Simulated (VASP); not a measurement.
# YB6 (Pm-3m) in VASP: further runs, part 2 of 2

VASP 6.6.1.

## 4. Single point, r2SCAN

The input, POSCAR:

```
YB6
1.0
    4.0906117268      0.0000000000      0.0000000000
    0.0000000000      4.0906117268      0.0000000000
    0.0000000000      0.0000000000      4.0906117268
Y B
1 6
Direct
    0.0000000000      0.0000000000      0.0000000000
    0.1991937313      0.5000000000      0.5000000000
    0.5000000000      0.1991937313      0.5000000000
    0.8008062687      0.5000000000      0.5000000000
    0.5000000000      0.8008062687      0.5000000000
    0.5000000000      0.5000000000      0.1991937313
    0.5000000000      0.5000000000      0.8008062687
```

The input, INCAR.step1:

```
SYSTEM = YB6
  PREC = Accurate
  ENCUT = 520
  ISMEAR = -5
  SIGMA = 0.1
  LREAL = .FALSE.
  LASPH = .TRUE.
  NELM = 100
  NBANDS = 24
  GGA = PE
  ALGO = Normal
  EDIFF = 1E-4
  LWAVE = .TRUE.
  LCHARG = .FALSE.
```

The input, INCAR.step2:

```
SYSTEM = YB6
  PREC = Accurate
  ENCUT = 520
  EDIFF = 1E-7
  ISMEAR = -5
  SIGMA = 0.1
  LREAL = .FALSE.
  LASPH = .TRUE.
  NELM = 100
  ALGO = Normal
  ISIF = 2
  LWAVE = .FALSE.
  LCHARG = .FALSE.
  METAGGA = R2SCAN
  LMIXTAU = .TRUE.
  NBANDS = 24
  ISTART = 1
```

The input, KPOINTS:

```
regular mesh
0
G
  4 4 4
  0 0 0
```

Potentials or basis: VASP PAW PBE potentials, release 64 (Y_sv, B).

Launch:

```bash
cat potpaw_PBE.64/Y_sv/POTCAR potpaw_PBE.64/B/POTCAR > POTCAR
cp INCAR.step1 INCAR
mpirun -np 1 vasp_std > vasp.out
cp INCAR.step2 INCAR
mpirun -np 1 vasp_std > vasp.out
```

OUTCAR:

```text
SYSTEM = YB6
   PREC = Accurate
   ENCUT = 520
   EDIFF = 1E-7
   ISMEAR = -5
   LREAL = .FALSE.
   LASPH = .TRUE.
   NELM = 100
   ISIF = 2
   METAGGA = R2SCAN
   ISTART = 1

 ion  position               nearest neighbor table
   1  0.000  0.000  0.000-   2 3.01   3 3.01   4 3.01   5 3.01   6 3.01   7 3.01   2 3.01   3 3.01
                             4 3.01   5 3.01   2 3.01   4 3.01   6 3.01   7 3.01   2 3.01   4 3.01
   2  0.199  0.500  0.500-   4 1.63   3 1.74   5 1.74   6 1.74   7 1.74   1 3.01   1 3.01   1 3.01
                             1 3.01
   3  0.500  0.199  0.500-   5 1.63   4 1.74   2 1.74   6 1.74   7 1.74   1 3.01   1 3.01   1 3.01
                             1 3.01
   4  0.801  0.500  0.500-   2 1.63   3 1.74   5 1.74   6 1.74   7 1.74   1 3.01   1 3.01   1 3.01
                             1 3.01
   5  0.500  0.801  0.500-   3 1.63   2 1.74   4 1.74   6 1.74   7 1.74   1 3.01   1 3.01   1 3.01
                             1 3.01
   6  0.500  0.500  0.199-   7 1.63   3 1.74   4 1.74   5 1.74   2 1.74   1 3.01   1 3.01   1 3.01
                             1 3.01
   7  0.500  0.500  0.801-   6 1.63   3 1.74   4 1.74   5 1.74   2 1.74   1 3.01   1 3.01   1 3.01
                             1 3.01

[... 187 lines left out ...]

 k-point     1 :       0.0000    0.0000    0.0000
  band No.  band energies     occupation
      1     -39.2134      2.00000
      2     -18.4762      2.00000
      3     -18.4762      2.00000
      4     -18.4762      2.00000
      5     -10.4276      2.00000
      6      -2.3727      2.00000
[... 259 lines left out ...]
     23      13.3472      0.00000
     24      13.3472      0.00000

------------------------ aborting loop because EDIFF is reached ----------------------------------------

  FORCE on cell =-STRESS in cart. coord.  units (eV):
  Direction    XX          YY          ZZ          XY          YZ          ZX
  --------------------------------------------------------------------------------------
  -------------------------------------------------------------------------------------
  Total        0.0438273      0.0438273      0.0438273      0.0000000      0.0000000     -0.0000000
  in kB        1.0258652      1.0258652      1.0258652      0.0000000      0.0000000     -0.0000000
  external PRESSURE =       1.0258652 kB  Pullay stress =       0.0000000 kB

 VOLUME and BASIS-vectors are now :
 -----------------------------------------------------------------------------
  energy-cutoff  :      520.00
  volume of cell :       68.45
      direct lattice vectors                 reciprocal lattice vectors
     4.090611727  0.000000000  0.000000000     0.244462214  0.000000000  0.000000000
     0.000000000  4.090611727  0.000000000     0.000000000  0.244462214  0.000000000
     0.000000000  0.000000000  4.090611727     0.000000000  0.000000000  0.244462214

 POSITION                                       TOTAL-FORCE (eV/Angst)
 -----------------------------------------------------------------------------------
      0.00000      0.00000      0.00000        -0.000000     -0.000000     -0.000000
      0.81482      2.04531      2.04531         0.042261     -0.000000     -0.000000
      2.04531      0.81482      2.04531        -0.000000      0.042261     -0.000000
      3.27579      2.04531      2.04531        -0.042261      0.000000     -0.000000
      2.04531      3.27579      2.04531         0.000000     -0.042261     -0.000000
      2.04531      2.04531      0.81482        -0.000000     -0.000000      0.042261
      2.04531      2.04531      3.27579         0.000000      0.000000     -0.042261
 -----------------------------------------------------------------------------------
    total drift:                                0.000000      0.000000      0.000000

  FREE ENERGIE OF THE ION-ELECTRON SYSTEM (eV)
  ---------------------------------------------------
  free  energy   TOTEN  =       -67.5833269433 eV

  energy  without entropy=      -67.5833269433  energy(sigma->0) =      -67.58332694
```

OUTCAR.step1:

```text
SYSTEM = YB6
   PREC = Accurate
   ENCUT = 520
   ISMEAR = -5
   LREAL = .FALSE.
   LASPH = .TRUE.
   NELM = 100
[... 502 lines left out ...]
      2.04531      3.27579      2.04531         0.000000     -0.020458      0.000000
      2.04531      2.04531      0.81482         0.000000      0.000000      0.020458
      2.04531      2.04531      3.27579         0.000000      0.000000     -0.020458
 -----------------------------------------------------------------------------------
    total drift:                                0.000000      0.000000      0.000000

  FREE ENERGIE OF THE ION-ELECTRON SYSTEM (eV)
  ---------------------------------------------------
  free  energy   TOTEN  =       -49.4670062769 eV

  energy  without entropy=      -49.4670062769  energy(sigma->0) =      -49.46700628
```

Wall time 47 s (1 thread of Intel Xeon 6975P-C (Granite Rapids), shared host); peak memory 0.18 GiB.

What came out:

| Item | Value |
| --- | --- |
| Free energy | -67.5833 eV |
| Pressure | 0.1 GPa |
| Largest force | 0.042 eV/Å |
| Band gap on the k mesh | none (metal or under the smearing width) |

Forces on the atoms (eV/Å):
```
Y    0.000  0.000  0.000
B    0.042  0.000  0.000
B    0.000  0.042  0.000
B   -0.042  0.000  0.000
B    0.000 -0.042  0.000
B    0.000  0.000  0.042
B    0.000  0.000 -0.042
```

Caveat: the k mesh is coarse (spacing up to 0.38 Å⁻¹), so the values aren't converged; the PAW data sets were made with another functional, which shifts forces and pressure a little; tetrahedron occupations give inexact forces and stress in metals.

## 5. Single point, r2SCAN

The input, POSCAR:

```
YB6
1.0
    4.0927334621      0.0000000000      0.0000000000
    0.0000000000      4.0927334621      0.0000000000
    0.0000000000      0.0000000000      4.0927334621
Y B
1 6
Direct
    0.0000000000      0.0000000000      0.0000000000
    0.1995872348      0.5000000000      0.5000000000
    0.5000000000      0.1995872348      0.5000000000
    0.8004127652      0.5000000000      0.5000000000
    0.5000000000      0.8004127652      0.5000000000
    0.5000000000      0.5000000000      0.1995872348
    0.5000000000      0.5000000000      0.8004127652
```

The input, INCAR.step1:

```
SYSTEM = YB6
ALGO = Normal
EDIFF = 1E-4
ENCUT = 520
GGA = PE
ISMEAR = -1
LASPH = .TRUE.
LCHARG = .FALSE.
LREAL = .FALSE.
LWAVE = .TRUE.
NBANDS = 24
NELM = 100
PREC = Accurate
SIGMA = 0.01
```

The input, INCAR.step2:

```
SYSTEM = YB6
ALGO = Normal
EDIFF = 1E-6
ENCUT = 520
ISIF = 2
ISMEAR = -1
ISTART = 1
LASPH = .TRUE.
LCHARG = .TRUE.
LELF = .TRUE.
LMIXTAU = .TRUE.
LREAL = .FALSE.
LVHAR = .TRUE.
LWAVE = .FALSE.
METAGGA = R2SCAN
NBANDS = 24
NELM = 100
PREC = Accurate
SIGMA = 0.01
```

The input, KPOINTS:

```
k-points
0
G
  4 4 4
  0 0 0
```

Launch:

```bash
cat potpaw_PBE.64/Y_sv/POTCAR potpaw_PBE.64/B/POTCAR > POTCAR
cp INCAR.step1 INCAR
mpirun -np 1 vasp_std > vasp.out
cp INCAR.step2 INCAR
mpirun -np 1 vasp_std > vasp.out
```

Run time: 40 s. Hardware: 1 thread of Intel Xeon 6975P-C (Granite Rapids), shared host; peak memory 0.18 GiB.

It converged, with:

```
Free energy            : -67.5507 eV
Pressure               : 0.1 GPa
Largest force          : 0.035 eV/Å
Band gap on the k mesh : none (metal or under the smearing width)
```

Forces in eV/Å, atoms in the order of the input:
```
Y    0.000  0.000  0.000
B   -0.035  0.000  0.000
B    0.000 -0.035  0.000
B    0.035  0.000  0.000
B    0.000  0.035  0.000
B    0.000  0.000 -0.035
B    0.000  0.000  0.035
```

Levels at points of the mesh, in eV from the Fermi level:
```csv
k point,band 12,band 13,band 14,band 15,band 16,band 17
"(0.00, 0.00, 0.00)",-2.17,-2.17,-2.17,1.08,1.08,1.08
"(0.50, 0.00, 0.00)",-4.25,-3.65,-2.68,-1.52,1.24,1.24
"(0.50, 0.50, 0.00)",-4.93,-3.26,-3.26,1.58,1.58,1.95
"(0.50, 0.50, 0.50)",-2.77,-2.77,-2.77,2.86,2.86,3.01
```

Caveat: the k mesh is coarse (spacing up to 0.38 Å⁻¹), so the values aren't converged; the PAW data sets were made with another functional, which shifts forces and pressure a little.

## 6. Relaxation of cell and atoms, r2SCAN

This run uses another cell than the first one, of 10.06 Å³/atom, 1.029 times its volume.

The input, POSCAR:

```
YB6
1.0
    4.1294565300      0.0000000000      0.0000000000
    0.0000000000      4.1294565300      0.0000000000
    0.0000000000      0.0000000000      4.1294565300
Y B
1 6
Direct
    0.0000000000      0.0000000000      0.0000000000
    0.2070000000      0.5000000000      0.5000000000
    0.5000000000      0.2070000000      0.5000000000
    0.7930000000      0.5000000000      0.5000000000
    0.5000000000      0.7930000000      0.5000000000
    0.5000000000      0.5000000000      0.2070000000
    0.5000000000      0.5000000000      0.7930000000
```

The input, INCAR.step1:

```
SYSTEM = YB6
ALGO = Normal ; EDIFF = 1E-4
ENCUT = 600 ; GGA = PE
ISMEAR = -1 ; LASPH = .TRUE.
LCHARG = .FALSE. ; LREAL = .FALSE.
LWAVE = .TRUE. ; NELM = 100
PREC = Accurate ; SIGMA = 0.01
```

The input, INCAR.step2:

```
SYSTEM = YB6
ALGO = Normal ; EDIFF = 1E-6
EDIFFG = -0.01 ; ENCUT = 600
IBRION = 2 ; ISIF = 3
ISMEAR = -1 ; ISTART = 1
LASPH = .TRUE. ; LCHARG = .FALSE.
LMIXTAU = .TRUE. ; LREAL = .FALSE.
LWAVE = .FALSE. ; METAGGA = R2SCAN
NELM = 100 ; NSW = 60
PREC = Accurate ; SIGMA = 0.01
```

KPOINTS is that of step 5.

Potentials or basis: VASP PAW PBE potentials, release 64 (Y_sv, B).

Launch:

```bash
cat potpaw_PBE.64/Y_sv/POTCAR potpaw_PBE.64/B/POTCAR > POTCAR
cp INCAR.step1 INCAR
mpirun -np 1 vasp_std > vasp.out
cp INCAR.step2 INCAR
mpirun -np 1 vasp_std > vasp.out
```

Run time: 3.7 min. Hardware: 1 thread of Intel Xeon 6975P-C (Granite Rapids), shared host; peak memory 0.24 GiB.

The run converged. Its results:

```yaml
Free_energy: -67.5603 eV
Relaxed_volume: 9.80 Å³/atom
Relaxed_cell: a = 4.094 Å, b = 4.094 Å, c = 4.094 Å, α = 90.00°, β = 90.00°, γ = 90.00°
Space_group_after_relaxing_to_0.05_Å: Pm-3m (No. 221)
Energy_gained_by_relaxing: 29.5 meV/atom
Ionic_steps: 9
Pressure_after_relaxing: -0.1 GPa
Band_gap_on_the_k_mesh: none (metal or under the smearing width)
```

The path:
```
step  energy change (eV)  largest force (eV/Å)  pressure (GPa)  volume (Å³)
   1              0.0000                2.0242           -2.03        70.42
   2              0.7071                4.8976           -1.02        69.13
   3             -0.1901                0.1724           -3.60        69.98
   4             -0.1908                0.0427           -3.56        70.01
   5             -0.2042                0.0429            1.45        68.04
   6             -0.2067                0.0416           -0.02        68.59
   7             -0.2067                0.0417           -0.11        68.61
   8             -0.2065                0.0828            0.00        68.61
   9             -0.2067                0.0006           -0.06        68.61
```

Final structure:
```yaml
crystal:
  lattice:
    - [4.09390, 0.00000, 0.00000]
    - [0.00000, 4.09390, 0.00000]
    - [0.00000, 0.00000, 4.09390]
  atoms:
    - { symbol: Y, position: [0.00000, 0.00000, 0.00000] }
    - { symbol: B, position: [0.19948, 0.50000, 0.50000] }
    - { symbol: B, position: [0.50000, 0.19948, 0.50000] }
    - { symbol: B, position: [0.80052, 0.50000, 0.50000] }
    - { symbol: B, position: [0.50000, 0.80052, 0.50000] }
    - { symbol: B, position: [0.50000, 0.50000, 0.19948] }
    - { symbol: B, position: [0.50000, 0.50000, 0.80052] }
```

Levels at points of the mesh, in eV from the Fermi level:
| k point | band 11 | band 12 | band 13 | band 14 | band 15 | band 16 | band 17 | band 18 |
| --- | --- | --- | --- | --- | --- | --- | --- | --- |
| (0.00, 0.00, 0.00) | -7.70 | -2.16 | -2.16 | -2.16 | 1.07 | 1.07 | 1.08 | 1.08 |
| (0.50, 0.00, 0.00) | -4.25 | -4.25 | -3.65 | -2.68 | -1.52 | 1.24 | 1.24 | 1.63 |
| (0.50, 0.50, 0.00) | -4.93 | -4.93 | -3.26 | -3.26 | 1.58 | 1.58 | 1.95 | 2.35 |
| (0.50, 0.50, 0.50) | -6.34 | -2.77 | -2.77 | -2.77 | 2.86 | 2.86 | 3.01 | 3.25 |

Caveat: the k mesh is coarse (spacing up to 0.38 Å⁻¹), so the values aren't converged; the PAW data sets were made with another functional, which shifts forces and pressure a little.

## 7. Summary

| task | cell | cutoff (eV) | smearing | gap on the mesh (eV) | pressure (GPa) | relaxed volume (Å³/atom) | largest force (eV/Å) |
| --- | --- | --- | --- | --- | --- | --- | --- |
| single point | Pm-3m, 9.78 Å³/atom | 520 | tetrahedron | none | 0.1 | - | 0.04 |
| relaxation of cell and atoms | relaxed | 600 | tetrahedron | none | 0.1 | 9.78 | - |
| single point | Pm-3m, 9.79 Å³/atom | 520 | fermi-dirac 0.01 eV | none | 0.1 | - | 0.03 |
| relaxation of cell and atoms | relaxed | 600 | fermi-dirac 0.01 eV | none | -0.1 | 9.80 | - |

Alike in all rows: level r2SCAN; potentials or basis VASP PAW PBE potentials, release 64 (Y_sv, B); no spin polarisation; k mesh 4 × 4 × 4; the mesh is coarse, so values aren't converged.

Caveats: all runs use coarse meshes; the PAW data sets were made with another functional, which shifts forces and pressure a little; tetrahedron occupations give inexact forces and stress in metals (some runs).

Absolute energies hang on the potentials; compare differences alone.
